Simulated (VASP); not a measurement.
# PIr2 (Fm-3m) in VASP: notebook

The runs below take PIr2 through relaxation of cell and atoms, with PBEsol.

Program: VASP 6.6.1. These are calculated values, not measurements. Logs are shortened: lines on timing, memory, paths and dates and some standing lists are left out, and cuts for length are marked.

## Step 1: The cell of the first run

The structure is cubic, space group Fm-3m (No. 225). The conventional cell has a = 5.535 Å, b = 5.535 Å, c = 5.535 Å, α = 90.00°, β = 90.00°, γ = 90.00°. Within 3.2 Å of P (site symmetry m-3m) lie 8 Ir at 2.40 Å. Within 3.2 Å of Ir (site symmetry -43m) lie 4 P at 2.40 Å and 6 Ir at 2.77 Å.

## Step 2: Relaxation of cell and atoms, PBEsol

INCAR reads:

```
ALGO = Normal ; EDIFF = 1E-7
EDIFFG = -0.002 ; ENCUT = 600
GGA = PS ; IBRION = 2
ISIF = 3 ; ISMEAR = -1
LASPH = True ; LCHARG = False
LREAL = False ; LWAVE = False
NELM = 80 ; NSW = 100
PREC = Accurate ; SIGMA = 0.1
```

KPOINTS reads:

```
k-points
0
Gamma
  14 14 14
```

POSCAR reads:

```
PIr2
1.0
    0.0000000000      2.7675000000      2.7675000000
    2.7675000000      0.0000000000      2.7675000000
    2.7675000000      2.7675000000      0.0000000000
P Ir
1 2
Direct
    0.0000000000      0.0000000000      0.0000000000
    0.2500000000      0.2500000000      0.2500000000
    0.7500000000      0.7500000000      0.7500000000
```

Potentials or basis: VASP PAW PBE potentials, release 64 (P, Ir).

The run is started by

```
$ cat potpaw_PBE.64/P/POTCAR potpaw_PBE.64/Ir/POTCAR > POTCAR
$ mpirun -np 1 vasp_std > vasp.out
```

OUTCAR:

```text
EDIFF = 1E-7
   EDIFFG = -0.002
   ENCUT = 600
   GGA = PS
   IBRION = 2
   ISIF = 3
   ISMEAR = -1
   LASPH = True
   LREAL = False
   NELM = 80
   NSW = 100
   PREC = Accurate

 ion  position               nearest neighbor table
   1  0.000  0.000  0.000-   3 2.40   3 2.40   3 2.40   2 2.40   3 2.40   2 2.40   2 2.40   2 2.40

   2  0.250  0.250  0.250-   1 2.40   1 2.40   1 2.40   1 2.40   3 2.77   3 2.77   3 2.77   3 2.77
                             3 2.77   3 2.77
   3  0.750  0.750  0.750-   1 2.40   1 2.40   1 2.40   1 2.40   2 2.77   2 2.77   2 2.77   2 2.77
                             2 2.77   2 2.77

  LATTYP: Found a face centered cubic cell.
 ALAT       =     5.5350000000

  Lattice vectors:

 A1 = (   0.0000000000,   2.7675000000,   2.7675000000)
 A2 = (   2.7675000000,   0.0000000000,   2.7675000000)
 A3 = (   2.7675000000,   2.7675000000,   0.0000000000)

Analysis of symmetry for initial positions (statically):
=====================================================================
 Subroutine PRICEL returns:
 Original cell was already a primitive cell.

 Routine SETGRP: Setting up the symmetry group for a
 face centered cubic supercell.

 Subroutine GETGRP returns: Found 48 space group operations
 (whereof 48 operations were pure point group operations)
 out of a pool of 48 trial point group operations.

The static configuration has the point symmetry O_h .

Analysis of symmetry for dynamics (positions and initial velocities):
=====================================================================
 Subroutine PRICEL returns:
 Original cell was already a primitive cell.

 Routine SETGRP: Setting up the symmetry group for a
 face centered cubic supercell.

 Subroutine GETGRP returns: Found 48 space group operations
 (whereof 48 operations were pure point group operations)
 out of a pool of 48 trial point group operations.

The dynamic configuration has the point symmetry O_h .

 Subroutine INISYM returns: Found 48 space group operations
 (whereof 48 operations are pure point group operations),
 and found     1 'primitive' translations

----------------------------------------------------------------------------------------

                                     Primitive cell

  volume of cell :      42.3929

  direct lattice vectors                    reciprocal lattice vectors
     0.000000000  2.767500000  2.767500000    -0.180668473  0.180668473  0.180668473
[... 104 lines left out ...]
   EFERMI_NEDOS =   21; number of points for ismear=-14 and -15
   IALGO  =     38    algorithm
   IMIX   =      4    mixing-type and parameters
     AMIX     =   0.40;   BMIX     =  1.00
     AMIX_MAG =   1.60;   BMIX_MAG =  1.00
  volume/ion in A,a.u.               =      14.13        95.36
  Fermi-wavevector in a.u.,A,eV,Ry     =   1.335221  2.523202 24.256672  1.782815
  Thomas-Fermi vector in A             =   2.463942
   LORBIT       =      0    0 simple, 1 ext, 2 COOP (PROOUT), +10 PAW based schemes
   GGA     = PS    functional components
   LHFCALC =     F    Hartree Fock is set to
   AEXX    =    0.0000 exact exchange contribution
   IVDW    =     0    specifies the selected vdW correction
   LEPSILON=     F    determine dielectric tensor
   LRPA    =     F    only Hartree local field effects (RPA)
 conjugate gradient relaxation of ions
 non-spin polarized calculation
  energy-cutoff  :      600.00
  volume of cell :       42.39
 maximum number of plane-waves:      1428
   NGX = 15   NGY = 15   NGZ = 15

--------------------------------------- Ionic step        1  -------------------------------------------

 number of electron      22.9999998 magnetization

 Free energy of the ion-electron system (eV)
  ---------------------------------------------------
  ext. energy  EPLUGINS =         0.00000000
  ---------------------------------------------------
  free energy    TOTEN  =       -26.72910803 eV

  energy without entropy =      -26.69871600  energy(sigma->0) =      -26.71391202

------------------------ aborting loop because EDIFF is reached ----------------------------------------

  FORCE on cell =-STRESS in cart. coord.  units (eV):
  Direction    XX          YY          ZZ          XY          YZ          ZX
  --------------------------------------------------------------------------------------
  -------------------------------------------------------------------------------------
  Total        0.2520682      0.2520682      0.2520682      0.0000000      0.0000000     -0.0000000
  in kB        9.5265541      9.5265541      9.5265541      0.0000000      0.0000000     -0.0000000
  external PRESSURE =       9.5265541 kB  Pullay stress =       0.0000000 kB
[... 61 lines left out ...]
--------------------------------------- Ionic step        3  -------------------------------------------

 number of electron      22.9999998 magnetization

 Free energy of the ion-electron system (eV)
  ---------------------------------------------------
  ext. energy  EPLUGINS =         0.00000000
  ---------------------------------------------------
  free energy    TOTEN  =       -26.72948935 eV

  energy without entropy =      -26.69895864  energy(sigma->0) =      -26.71422400

 E-fermi :   9.7991     XC(G=0): -13.0720

 val. band max:        9.7879130768   @ k =   0.5000   0.3571   0.1429
 cond. band min:       9.8503040697   @ k =   0.5000   0.2857   0.1429
 fundamental gap:      0.0623909929
 Fermi energy:         9.7991338497

 k-point     1 :       0.0000    0.0000    0.0000
  band No.  band energies     occupation
      1      -4.7110      2.00000
      2       2.1913      2.00000
      3       2.1913      2.00000
      4       2.1913      2.00000
      5       3.8331      2.00000
      6       3.8331      2.00000
      7       9.2385      1.99268
      8       9.2385      1.99268
      9       9.2385      1.99268
     10      10.2008      0.03539
     11      11.3938      0.00000
     12      11.3938      0.00000
     13      14.2106      0.00000
     14      14.2106      0.00000
[... 401 lines left out ...]
      2       1.6210      2.00000
      3       2.9374      2.00000
      4       3.0221      2.00000
      5       4.3574      2.00000
      6       4.7695      2.00000
      7       7.4882      2.00000
      8       7.7563      2.00000
      9       7.8338      2.00000
     10       9.1984      1.99509
     11      10.2096      0.03246
     12      10.9388      0.00002
     13      11.9787      0.00000
     14      13.1798      0.00000
     15      13.3512      0.00000

 [... further k-points ...]
[... 5 lines left out ...]
  --------------------------------------------------------------------------------------
  -------------------------------------------------------------------------------------
  Total        0.0004086      0.0004086      0.0004086      0.0000000     -0.0000000     -0.0000000
  in kB        0.0153968      0.0153968      0.0153968      0.0000000     -0.0000000     -0.0000000
  external PRESSURE =       0.0153968 kB  Pullay stress =       0.0000000 kB
[... 18 lines left out ...]
  FREE ENERGIE OF THE ION-ELECTRON SYSTEM (eV)
  ---------------------------------------------------
  free  energy   TOTEN  =       -26.7294893488 eV

  energy  without entropy=      -26.6989586442  energy(sigma->0) =      -26.71422400

 reached required accuracy - stopping structural energy minimisation
```

OSZICAR:

```text
N       E                     dE             d eps       ncg     rms          rms(c)
DAV:   1     0.209022345816E+03    0.20902E+03   -0.11328E+04  3120   0.160E+03
[... 26 lines left out ...]
DAV:   3    -0.267296000551E+02    0.61572E-03   -0.16547E-03  3935   0.359E-01    0.114E-01
DAV:   4    -0.267294914714E+02    0.10858E-03   -0.63008E-04  3393   0.132E-01    0.385E-02
DAV:   5    -0.267294859185E+02    0.55529E-05   -0.94708E-05  4065   0.103E-01    0.238E-02
DAV:   6    -0.267294883555E+02   -0.24370E-05   -0.14903E-05  4338   0.421E-02    0.925E-03
DAV:   7    -0.267294892520E+02   -0.89651E-06   -0.17896E-06  4611   0.146E-02    0.286E-03
DAV:   8    -0.267294893875E+02   -0.13549E-06   -0.89991E-08  1772   0.255E-03    0.965E-04
DAV:   9    -0.267294893488E+02    0.38705E-07   -0.87909E-08  1616   0.248E-03
   3 F= -.26729489E+02 E0= -.26714224E+02  d E =-.381319E-03
```

CONTCAR:

```text
PIr2
   1.00000000000000
    -0.0000000000000000    2.7703403191307143    2.7703403191307143
     2.7703403191307143    0.0000000000000000    2.7703403191307143
     2.7703403191307143    2.7703403191307143    0.0000000000000000
  P               Ir
     1     2
Direct
     0.0000000000000000    0.0000000000000000    0.0000000000000000
     0.2500000000000000    0.2500000000000000    0.2500000000000000
     0.7500000000000000    0.7500000000000000    0.7500000000000000

  0.00000000E+00  0.00000000E+00  0.00000000E+00
  0.00000000E+00  0.00000000E+00  0.00000000E+00
  0.00000000E+00  0.00000000E+00  0.00000000E+00
```

Wall time 78 s (1 thread of Intel Xeon Platinum 8488C (Sapphire Rapids), shared host); peak memory 0.24 GiB.

What came out:

| Item | Value |
| --- | --- |
| Free energy | -26.7295 eV |
| Relaxed volume | 14.17 Å³/atom |
| Relaxed cell | a = 3.918 Å, b = 3.918 Å, c = 3.918 Å, α = 60.00°, β = 60.00°, γ = 60.00° |
| Space group after relaxing (to 0.1 Å) | Fm-3m (No. 225) |
| Energy gained by relaxing | 0.1 meV/atom |
| Ionic steps | 3 |
| Pressure after relaxing | 0.0 GPa |
| Band gap on the k mesh | zero (an odd number of electrons rules out a gap without spin polarisation) |

The path:
```
step  energy change (eV)  largest force (eV/Å)  pressure (GPa)  volume (Å³)
   1              0.0000                0.0000            0.95        42.39
   2              0.0029                0.0000           -2.72        42.91
   3             -0.0004                0.0000            0.00        42.52
```

Final structure:
```yaml
crystal:
  lattice:
    - [0.00000, 2.77034, 2.77034]
    - [2.77034, 0.00000, 2.77034]
    - [2.77034, 2.77034, 0.00000]
  atoms:
    - { symbol: P, position: [0.00000, 0.00000, 0.00000] }
    - { symbol: Ir, position: [0.25000, 0.25000, 0.25000] }
    - { symbol: Ir, position: [0.75000, 0.75000, 0.75000] }
```

Caveat: the PAW data sets were made with another functional, which shifts forces and pressure a little; spin-orbit coupling is left out, which moves the levels of the heavy elements. Zero-point motion and thermal expansion aren't in these numbers.

## Step 3: Relaxation of cell and atoms, PBEsol, target pressure 1 GPa, at which the enthalpy is minimised

INCAR reads:

```
PREC = Accurate
ENCUT = 600
EDIFF = 1E-6
ISMEAR = -1
SIGMA = 0.1
LREAL = False
LASPH = True
NELM = 80
ALGO = Normal
ISIF = 3
LWAVE = False
LCHARG = False
GGA = PS
IBRION = 2
NSW = 100
EDIFFG = -0.002
PSTRESS = 10.0
```

KPOINTS reads:

```
regular mesh
0
Gamma
  14 14 14
```

POSCAR reads:

```
PIr2
1.0
    0.0000000000      2.7665544463      2.7665544463
    2.7665544463      0.0000000000      2.7665544463
    2.7665544463      2.7665544463      0.0000000000
P Ir
1 2
Direct
    0.0000000000      0.0000000000      0.0000000000
    0.2500000000      0.2500000000      0.2500000000
    0.7500000000      0.7500000000      0.7500000000
```

Potentials or basis: VASP PAW PBE potentials, release 64 (P, Ir).

The run is started by

```
$ cat potpaw_PBE.64/P/POTCAR potpaw_PBE.64/Ir/POTCAR > POTCAR
$ mpirun -np 1 vasp_std > vasp.out
```

Run time: 65 s. Hardware: 1 thread of Intel Xeon Platinum 8488C (Sapphire Rapids), shared host; peak memory 0.23 GiB.

Results (log left out):

* Free energy: -26.7291 eV
* Relaxed volume: 14.13 Å³/atom
* Relaxed cell: a = 3.914 Å, b = 3.914 Å, c = 3.914 Å, α = 60.00°, β = 60.00°, γ = 60.00°
* Space group after relaxing (to 0.1 Å): Fm-3m (No. 225)
* Energy change on relaxing (the run minimises the enthalpy): -0.1 meV/atom
* Ionic steps: 4
* Pressure after relaxing: 1.0 GPa
* Band gap on the k mesh: zero (an odd number of electrons rules out a gap without spin polarisation)

The path:
```
step  energy change (eV)  largest force (eV/Å)  pressure (GPa)  volume (Å³)
   1              0.0000                0.0000            1.28        42.35
   2             -0.0007                0.0000            0.17        42.50
   3             -0.0002                0.0000            1.03        42.38
   4             -0.0003                0.0000            1.00        42.39
```

Final structure:
```yaml
crystal:
  lattice:
    - [0.00000, 2.76741, 2.76741]
    - [2.76741, 0.00000, 2.76741]
    - [2.76741, 2.76741, 0.00000]
  atoms:
    - { symbol: P, position: [0.00000, 0.00000, 0.00000] }
    - { symbol: Ir, position: [0.25000, 0.25000, 0.25000] }
    - { symbol: Ir, position: [0.75000, 0.75000, 0.75000] }
```

Levels at points of the mesh, in eV from the Fermi level:
```csv
k point,band 8,band 9,band 10,band 11,band 12,band 13,band 14,band 15
"(0.00, 0.00, 0.00)",-0.56,-0.56,0.41,1.60,1.61,4.43,4.43,4.43
"(0.50, 0.00, 0.00)",-2.84,-2.84,-2.64,-2.64,-2.54,3.76,4.41,4.41
"(0.50, 0.50, 0.00)",-2.47,-2.47,-0.91,-0.91,-0.08,1.46,1.71,5.41
```

Caveat: the cell is relaxed towards a set pressure, so the run minimises the enthalpy, not the energy; the PAW data sets were made with another functional, which shifts forces and pressure a little; spin-orbit coupling is left out, which moves the levels of the heavy elements.

The gap in the log of VASP goes by the Fermi energy; the results here count the filled bands.